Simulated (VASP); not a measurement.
Something may be wrong with this VASP 6.6.1 calculation of ZnSnSb2.

The input INCAR:

```
SYSTEM = ZnSnSb2
PREC = Accurate ; ENCUT = 520
EDIFF = 1E-7 ; ISMEAR = -5
SIGMA = 0.05 ; LREAL = .False.
LASPH = .True. ; NELM = 69
ALGO = Normal ; ISIF = 2
LWAVE = .False. ; LCHARG = .True.
ISPIN = 2 ; MAGMOM = 0.5 -0.25 0.5 -0.25 0 0 0 0
LORBIT = 11 ; NUPDOWN = 0
METAGGA = R2SCAN ; LMIXTAU = .True.
LUSE_VDW = .True. ; IVDW_NL = 2
BPARAM = 11.95 ; CPARAM = 0.0093
LVHAR = .True.
```

KPOINTS

```
regular mesh
0
Gamma
  2 1 1
  0 0 0
```

The input POSCAR:

```
ZnSnSb2
1.0
   -3.1561785708      3.1561785708      6.3430764021
    3.1561785708     -3.1561785708      6.3430764021
    3.1561785708      3.1561785708     -6.3430764021
Sb Sn Zn
4 2 2
Direct
    0.0981830000      0.1238410000      0.4709960000
    0.8736430000      0.3479610000      0.9723240000
    0.3743520000      0.8967300000      0.0256110000
    0.6519340000      0.6292520000      0.5271570000
    0.2489470000      0.7510820000      0.4995100000
    0.4994090000      0.4993130000     -0.0022720000
    0.7475900000      0.2480760000      0.4952650000
    0.0005560000     -0.0012500000     -0.0013640000
```

Potentials or basis: VASP PAW PBE potentials, release 64 (Sb, Sn_d, Zn).

Launch:

```sh
$ cat potpaw_PBE.64/Sb/POTCAR potpaw_PBE.64/Sn_d/POTCAR potpaw_PBE.64/Zn/POTCAR > POTCAR
$ mpirun -np 1 vasp_std > vasp.out
```

OUTCAR:

```text
SYSTEM = ZnSnSb2
   PREC = Accurate
   ENCUT = 520
   EDIFF = 1E-7
   ISMEAR = -5
   LREAL = .False.
   LASPH = .True.
   NELM = 69
   ISIF = 2
   ISPIN = 2
[... 152 lines left out ...]
|     EEEEEEE  RRRRRR   RRRRRR   OOOOOOO  RRRRRR      ###     ###     ###     |
|     E        R     R  R     R  O     O  R     R     ###     ###     ###     |
|     E        R     R  R     R  O     O  R     R     ###     ###     ###     |
|     EEEEE    RRRRRR   RRRRRR   O     O  RRRRRR       #       #       #      |
|     E        R   R    R   R    O     O  R   R                               |
|     E        R    R   R    R   O     O  R    R      ###     ###     ###     |
|     EEEEEEE  R     R  R     R  OOOOOOO  R     R     ###     ###     ###     |
|                                                                             |
|     IBZKPT: tetrahedron method fails for NKPT<4. NKPT = 2                   |
|                                                                             |
|       ---->  I REFUSE TO CONTINUE WITH THIS SICK JOB ... BYE!!! <----       |
|                                                                             |
 -----------------------------------------------------------------------------
```

On the terminal:

```text
POSCAR found type information on POSCAR SbSnZn
 POSCAR found :  3 types and       8 ions
[... 58 lines left out ...]

1
```

Question: What happened, and what is wrong with the input?

Answer: The program refused the input. The input holds a flaw that was put in on purpose: tetrahedra on too few k points (ISMEAR = -5; k = 2 × 1 × 1).

Run time: the VASP run behind this (8 atoms in its input) lasted 0.5 s of wall time on one MPI rank of AMD EPYC 9R45 (Zen 5). The host was shared with other jobs.
